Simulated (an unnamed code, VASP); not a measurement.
**HCl: VASP beside the unnamed code**

Wanted: the spread between two codes on one cell, functional and k mesh. The cell is taken from a series of runs on this material, whose earlier steps may have relaxed, scaled, displaced or heated it; both programs get it as it stands.

Calculated with the unnamed code; plane waves, with VASP 6.6.1 beside it; single point at PBEsol and single point at PBEsol, spin-orbit coupling.

## 1. Set-up

The structure is orthorhombic, space group Imm2 (No. 44). The conventional cell has a = 4.251 Å, b = 5.748 Å, c = 4.344 Å, α = 90.00°, β = 90.00°, γ = 90.00°. H has 1 Cl at 1.29 Å nearest. Cl has 1 H at 1.29 Å nearest. Farther neighbours and most contacts between anions are not listed.

## 2. VASP: single point, PBEsol

With cell and atoms fixed, the geometry can't cause a difference; cores, projectors, grids and the points listed under the comparison can.

Lines of VASP's logs that name or quote its potential files are left out.

Input file INCAR:

```
SYSTEM = HCl
PREC = Accurate
ENCUT = 520
EDIFF = 1E-06
NELM = 100
ISMEAR = 0
SIGMA = 0.02
LREAL = .FALSE.
ALGO = Normal
GGA = PS
NBANDS = 10
LORBIT = 11
LWAVE = .FALSE.
LCHARG = .FALSE.
KPAR = 2
ISIF = 2
```

Input file POSCAR:

```
HCl
1.0
   -2.1253690000      2.8741810000      2.1719040000
    2.1253690000     -2.8741810000      2.1719040000
    2.1253690000      2.8741810000     -2.1719040000
H Cl
1 1
Direct
    0.6854374480      0.6854374480      0.0000000000
    0.9825625520      0.9825625520      0.0000000000
```

Input file KPOINTS:

```
Automatic mesh
0
Gamma
10 10 10
0 0 0
```

Potentials, in the order of the species: H_GW and Cl_GW (PBE family, release 64).

Run with:

```console
mpirun -np 2 vasp_std
```

Numbers of over 12 decimals in the logs are rounded to 6 here.

Log:

```text
[banner, memory and clock lines left out]
running    2 mpi-ranks, on    1 nodes
 distrk:  each k-point on    1 cores,    2 groups
 distr:  one band on    1 cores,    1 groups

 POSCAR found type information on POSCAR H Cl
 POSCAR found :  2 types and       2 ions
|                                                                             |
|               ----> ADVICE to this user running VASP <----                  |
|                                                                             |
|     You enforced a specific xc type in the INCAR file but a different       |
|     [... a line on the potential file left out ...]
|     I HOPE YOU KNOW WHAT YOU ARE DOING!                                     |
|                                                                             |

 LDA part: xc-table for (Slater+PW92), standard interpolation
 POSCAR, INCAR and KPOINTS ok, starting setup
 FFT: planning ... GRIDC
 FFT: planning ... GRID_SOFT
 FFT: planning ... GRID
 WAVECAR not read
 entering main loop
       N       E                     dE             d eps       ncg     rms          rms(c)
DAV:   1     0.295867898945E+02    0.29587E+02   -0.31499E+03  3420   0.621E+02
DAV:   2    -0.416040114386E+01   -0.33747E+02   -0.32275E+02  4522   0.108E+02
DAV:   3    -0.628066686879E+01   -0.21203E+01   -0.21173E+01  4244   0.306E+01
DAV:   4    -0.630387287351E+01   -0.23206E-01   -0.23199E-01  4928   0.383E+00
DAV:   5    -0.630416880626E+01   -0.29593E-03   -0.29592E-03  4462   0.392E-01    0.276E+00
DAV:   6    -0.616024643812E+01    0.14392E+00   -0.21086E-01  4062   0.225E+00    0.155E+00
DAV:   7    -0.612849325251E+01    0.31753E-01   -0.11171E-01  5012   0.169E+00    0.451E-01
DAV:   8    -0.612995252902E+01   -0.14593E-02   -0.87792E-03  3872   0.676E-01    0.662E-02
DAV:   9    -0.613033784378E+01   -0.38531E-03   -0.83225E-04  4006   0.186E-01    0.411E-02
DAV:  10    -0.613049840176E+01   -0.16056E-03   -0.24715E-04  3930   0.967E-02    0.107E-02
DAV:  11    -0.613049730109E+01    0.11007E-05   -0.94297E-06  4858   0.216E-02    0.455E-03
DAV:  12    -0.613049897673E+01   -0.16756E-05   -0.30813E-06  3946   0.117E-02    0.115E-03
DAV:  13    -0.613049907438E+01   -0.97647E-07   -0.27314E-07  3972   0.386E-03
   1 F= -.61304991E+01 E0= -.61304991E+01  d E =-.101471E-12
```

Parts of OUTCAR (step 2):

```text
ion  position               nearest neighbor table
   1  0.685  0.685  0.000-   2 1.29
   2  0.983  0.983  0.000-   1 1.29

  LATTYP: Found a body centered orthorhombic cell.
 ALAT       =     4.2507380000
 B/A-ratio  =     1.0218950215
 C/A-ratio  =     1.3523209382

 Subroutine GETGRP returns: Found  4 space group operations
 (whereof  4 operations were pure point group operations)

The static configuration has the point symmetry C_2v.

 Found    171 irreducible k-points:

   k-points           NKPTS =    171   k-points in BZ     NKDIM =    171   number of bands    NBANDS=     10

   dimension x,y,z NGX =    32 NGY =   32 NGZ =   32
   dimension x,y,z NGXF=    64 NGYF=   64 NGZF=   64

   ENCUT  =  520.0 eV  38.22 Ry    6.18 a.u.   7.78  7.78  7.78*2*pi/ulx,y,z

   NELECT =       8.0000    total number of electrons

 k-points in reciprocal lattice and weights: Automatic mesh
   0.00000000  0.00000000  0.00000000       0.001
   0.10000000  0.00000000 -0.00000000       0.004
   0.20000000  0.00000000 -0.00000000       0.004
   0.30000000  0.00000000 -0.00000000       0.004
   0.40000000  0.00000000 -0.00000000       0.004
   0.50000000  0.00000000  0.00000000       0.002
   0.00000000  0.10000000 -0.00000000       0.004
   0.10000000  0.10000000 -0.00000000       0.008
   0.20000000  0.10000000 -0.00000000       0.008
[...]
-0.40000000 -0.40000000  0.40000000       0.002
   0.50000000  0.50000000  0.50000000       0.001

 average (electrostatic) potential at core
       1 -38.1473       2 -87.9395

 E-fermi :  -3.9058

 k-point     1 :       0.0000    0.0000    0.0000
  band No.  band energies     occupation
      1     -17.6785      2.00000
      2      -7.7138      2.00000
      3      -4.0017      2.00000
      4      -3.9920      2.00000
      5       1.0718      0.00000
      6       4.6986      0.00000
      7       7.6979      0.00000
      8       8.5984      0.00000
      9       9.3291      0.00000
    ...

 k-point     2 :       0.1000    0.0000   -0.0000
  band No.  band energies     occupation
      1     -17.6642      2.00000
      2      -7.7865      2.00000
      3      -4.0526      2.00000
      4      -4.0060      2.00000
      5       1.3179      0.00000
      6       4.7334      0.00000
      7       7.5333      0.00000
      8       8.6220      0.00000
      9       9.2125      0.00000
    ...

 k-point     3 :       0.2000    0.0000   -0.0000
  band No.  band energies     occupation
      1     -17.6262      2.00000
      2      -7.9723      2.00000
      3      -4.1710      2.00000
      4      -4.0423      2.00000
      5       1.9937      0.00000
      6       4.7742      0.00000
      7       7.2902      0.00000
      8       8.2922      0.00000
      9       9.4223      0.00000
    ...

  Total       -0.0860235     -0.1782606      0.1508786      0.0000000      0.0000000      0.0000000
  in kB       -2.5970396     -5.3816686      4.5550089      0.0000000      0.0000000      0.0000000
  external PRESSURE =      -1.1412331 kB  Pullay stress =       0.0000000 kB

  energy-cutoff  :      520.00
  volume of cell :       53.07
      direct lattice vectors                 reciprocal lattice vectors
    -2.125369000  2.874181000  2.171904000     0.000000000  0.173962600  0.230212753
     2.125369000 -2.874181000  2.171904000     0.235253267  0.000000000  0.230212753
     2.125369000  2.874181000 -2.171904000     0.235253267  0.173962600  0.000000000

 POSITION                                       TOTAL-FORCE (eV/Angst)
 -----------------------------------------------------------------------------------
      0.00000      0.00000      2.97741        -0.000000     -0.000000     -0.104715
      0.00000      0.00000      4.26806         0.000000      0.000000      0.104715
 -----------------------------------------------------------------------------------
    total drift:                                0.000000      0.000000      0.000103

  FREE ENERGIE OF THE ION-ELECTRON SYSTEM (eV)
  ---------------------------------------------------
  free  energy   TOTEN  =        -6.1304990744 eV

  energy  without entropy=       -6.1304990744  energy(sigma->0) =       -6.13049907

 total charge
# of ion       s       p       d       tot
------------------------------------------
    1        0.533   0.053   0.000   0.586
    2        1.576   3.500   0.040   5.117
--------------------------------------------------
tot          2.110   3.553   0.040   5.703

[... 3 further parts left out ...]
```

The run ends at a pressure of -0.11 GPa, with forces up to 0.10 eV/Å.

## 3. The unnamed code: single point, PBEsol

The unnamed code runs on its default PAW (the set named soft_2) files.

The same cell, functional, mesh and smearing now go to the unnamed code, which takes its cutoff from its data sets.

Input file input.yaml:

```yaml
crystal:
  lattice:
    - [-2.125369, 2.874181, 2.171904]
    - [2.125369, -2.874181, 2.171904]
    - [2.125369, 2.874181, -2.171904]
  atoms:
    - { symbol: H, position: [0.685437448, 0.685437448, 0.0] }
    - { symbol: Cl, position: [0.982562552, 0.982562552, 0.0] }
hamiltonian:
  xc: pbesol
  pseudopotentials: { kind: paw }
kpoints:
  mp_grid: { grid: [10, 10, 10] }
scf:
  occupations: { method: gaussian, width: 0.02 }
  n_extra_bands: 4
output:
  forces: true
  stress: true
  eigenvalues: true
```

Run with:

```console
dft run input.yaml --threads 2 --pin off --max-ram 4608MiB --backend cpu --events-out ev --progress --plain --runs-dir out
```

Log:

```text
scf.n_extra_bands = 4 over 4 filled bands (N_el = 8.0): the run solves 8 bands
Engine: dft, aarch64-unknown-linux-gnu
Pseudopotentials: kind: paw
Pseudopotential: H, paw, valence charge 1, recommended cutoff 420 eV (normal), H.paw
Pseudopotential: Cl, paw, valence charge 7, recommended cutoff 420 eV (normal), Cl.paw
Functional definition: PBEsol
  exchange = pbesol_x
  correlation = pbesol_c
Crystal: 2 atoms, lattice volume = 53.070 Å³
Basis set: ecut = 420 eV, 1013 PW (Γ), exchange–correlation on 60×60×60 points (8 copies of the dense FFT grid, shifted against one another)
Bands: 8, of which v1, the nominal top of the filled ones, is band 4 counted from 1 (3 counted from 0)
Symmetry: 4 space group operations
Space group: Imm2 (ITA 44), of the structure as read, at distance tolerance 3.8e-5 Å
k-points: 171 of 1000 (time reversal used)
Non-local potential: H, projectors of the file, l = 0: 2, l = 1: 1
Non-local potential: Cl, projectors of the file, l = 0: 2, l = 1: 2, l = 2: 2
PAW form: soft (Blöchl's): semilocal exchange-correlation on the pseudo side does not see the compensation charge
PAW frozen core: Cl, regenerated for the run's functional, and the local potential with it (the file was generated under x = pbe(κ = 0.804, μ = 0.219515), c = pbe(β = 0.066725))
PAW one-centre angular grid: H, 110 points (default); XC on 64 Gauss nodes
PAW one-centre angular grid: Cl, 110 points (default); XC on 64 Gauss nodes
Initial density: superposition of atomic densities (neutral atoms: chi_scale 0, normalization atom), corrected by the library's trained network
Initial wavefunctions: pseudopotential atomic-orbital guess
Functional: x = pbesol(κ = 0.804, μ = 0.123457), c = pbesol(β = 0.046)
SCF iter   1: F=—  HF=-1077.305688 eV  |F-HF|=—  |Δ(HF+E_count)|=         —  Δρ=2.53e-3  dr2=2.24e-3  ethr=1.77e-3  ⟨swp⟩=6.9  Hψ=12394  notcnv=0
preconditioner: auto → none  [insulator: Δε(μ)=5.056 eV  Ē_g=14.287 eV  σ=0.020 eV  W_gap=1.00  n_scr=8 (ndim 8)  ℏωp=14.4 eV  f_vac=0.154  D(μ)=0.00/eV (n_scr^D=0)  ε∞_Penn≈2.0]
SCF iter   2: F=—  HF=-1077.306129 eV  |F-HF|=—  |Δ(HF+E_count)|=   4.41e-4  Δρ=1.01e-3  dr2=2.98e-4  ethr=2.80e-5  ⟨swp⟩=2.4  Hψ=3624  notcnv=0
SCF iter   3: F=—  HF=-1077.306419 eV  |F-HF|=—  |Δ(HF+E_count)|=   2.89e-4  Δρ=3.37e-4  dr2=3.79e-5  ethr=3.73e-6  ⟨swp⟩=2.6  Hψ=2611  notcnv=0
SCF iter   4: F=—  HF=-1077.306444 eV  |F-HF|=—  |Δ(HF+E_count)|=   2.59e-5  Δρ=7.55e-5  dr2=1.50e-6  ethr=4.74e-7  ⟨swp⟩=2.8  Hψ=1859  notcnv=0
iter 5 did not close the SCF: its close was put off for the readings that it lacked (scf_convergence_deferred on its scf_iter line)
SCF iter   5: F=-1077.306448 eV  HF=-1077.306448 eV  |F-HF|=4.78e-8  |Δ(HF+E_count)|=   3.71e-6  Δρ=1.23e-5  dr2=8.19e-8  ethr=1.88e-8  ⟨swp⟩=2.4  Hψ=2009  notcnv=0
SCF iter   6: F=-1077.306448 eV  HF=-1077.306448 eV  |F-HF|=6.10e-10  |Δ(HF+E_count)|=   7.37e-8  Δρ=3.60e-6  dr2=7.00e-9  ethr=1.02e-9  ⟨swp⟩=2.9  Hψ=5034  notcnv=0
SCF 1 converged in 6 iterations: F = -1077.306448 eV  dr2 = 7.00e-9
  greatest PAW one-centre occupation: 0.905 electrons in one spin orbital (limit 2), on the Cl atom at site 1 (counted from 0), in its partial waves of l = 0
SCF converged after 6 iterations
Free energy (F): -1077.306448 eV
Harris-Foulkes:  -1077.306448 eV  (|F-HF|=6.10e-10)
Internal energy: -1077.306448 eV  (E = F + TS)
E sigma→0 (E₀):  -1077.306448 eV
Fermi energy:    -0.715923 eV
--- Per-component energies (eV) ---
  E_band       = -63.110972
  E_kinetic    = 172.497604
  E_local      = -373.235558  (includes V_loc(G=0)·N_el)
  E_nonlocal   = 30.659390
  E_hartree    = 117.869132
  E_xc         = -113.331102
  E_vxc        = -130.814667  (∫ρ·V_xc dr)
  E_paw        = -642.331477  (= ΣΔE_a)
  E_vpaw       = 2.044737  (= ΣTr[D̂ρ^β])
  E_aug_tail   = -0.001031  (compensation charges beyond the density's cutoff)
  E_ewald      = -269.511839
  E_core_change = 0.078432  (= ΣΔE_core)
  E_smearing   = -0.000000  (= −TS)
  E_closure    = -0.000000  (closes the sum)
  Σ components = -1077.306448   (vs F -1077.306448, Δ=0.00e0)
--- Forces (eV/Å), atoms counted from 1 ---
  atom   1  H     -0.00000000     0.00000000    -0.07512254
  atom   2  Cl    -0.00000000     0.00000000     0.07509756
  max |Σ_I F_I| component: 2.50e-5 eV/Å
--- Stress (GPa, compression-positive) ---
       -0.081938       0.000000       0.000000
        0.000000      -0.359911       0.000000
        0.000000       0.000000       0.496808
  P = ⅓ Tr σ = 0.0183 GPa (0.183 kbar)
--- Band table (eV; the first three rows and the last of 171) ---
  k-point 0: bands = ["-16.9371", "-6.9707", "-3.2593", "-3.2497", "1.8178", "5.4466", "8.4469", "9.3450"]
  k-point 1: bands = ["-16.9257", "-6.9801", "-3.3771", "-3.2642", "1.9537", "5.4789", "8.5156", "9.1124"]
  k-point 2: bands = ["-16.8958", "-7.0046", "-3.6724", "-3.2868", "2.2382", "5.6402", "8.5212", "8.7082"]
  k-point 170: bands = ["-16.7583", "-7.2294", "-4.2164", "-3.6445", "2.2670", "6.0369", "8.5942", "11.2088"]
```

The job ended after 5.6 s (2 threads of Arm Neoverse N1, shared host; peak memory 0.37 GiB).

Reading the cycles: dr2 is the Hartree energy of the density residual (eV), the measure of convergence; HF is the Harris–Foulkes estimate of the energy, which meets the free energy F at convergence.

The run ends at a pressure of 0.02 GPa, with forces up to 0.075 eV/Å.

## 4. Comparison

Known differences besides the potentials themselves: the cutoff is 420 eV in the unnamed code and 520 eV in VASP; the unnamed code makes its cores anew for this functional, VASP keeps those of its PBE data sets; VASP leaves aspherical gradient terms in its spheres out (LASPH is not set), the unnamed code keeps them. Total energies have different zeros and are not compared.

Both answers:

```csv
quantity,unnamed code,VASP,difference
pressure (GPa),0.02,-0.11,+0.13
gap on the k mesh (eV),5.067,5.064,+0.004
```

Forces (eV/Å; atoms numbered as in POSCAR):

```csv
atom,"unnamed code x, y, z","VASP x, y, z"
H1,"0.000, 0.000, -0.075","0.000, 0.000, -0.105"
Cl2,"0.000, 0.000, 0.075","0.000, 0.000, 0.105"
```

The forces differ by 17 meV/Å r.m.s., which is 28.3 % of the r.m.s. force of 0.06 eV/Å (both taken over all components). A gap on the mesh is an upper bound, since the band edges may lie between its points. The unnamed code's pressure holds a Pulay correction of 0.04 GPa; VASP's holds none.

## 5. Further runs

Further runs change the set-up of one program: the unnamed code's method, potentials or start, or VASP's data sets, cutoff or form of LDA. The table gives the unnamed code less VASP for each quantity, since a change that brings one quantity closer may part another.

```csv
run,r.m.s. force difference (meV/Å),pressure (GPa),gap on the k mesh (eV)
as above,17,0.13,0.0037
VASP with the data sets H_h and Cl_h and a cutoff of 1120 eV,25,0.063,-0.012
```

[end of part 1 of 2]

[Lines on the potential files, build, host, timing and source positions are cut from VASP's logs without a mark.]

[Logs are printed without paths, hosts, clocks, repeated set-up lines and the standing remarks that a program may print on its own settings, such as how far it seeks lower states.]

[Hosts, paths, dates, database ids (printed as entryN), source tags and the programs' standing remarks are cut or masked in the printed files.]
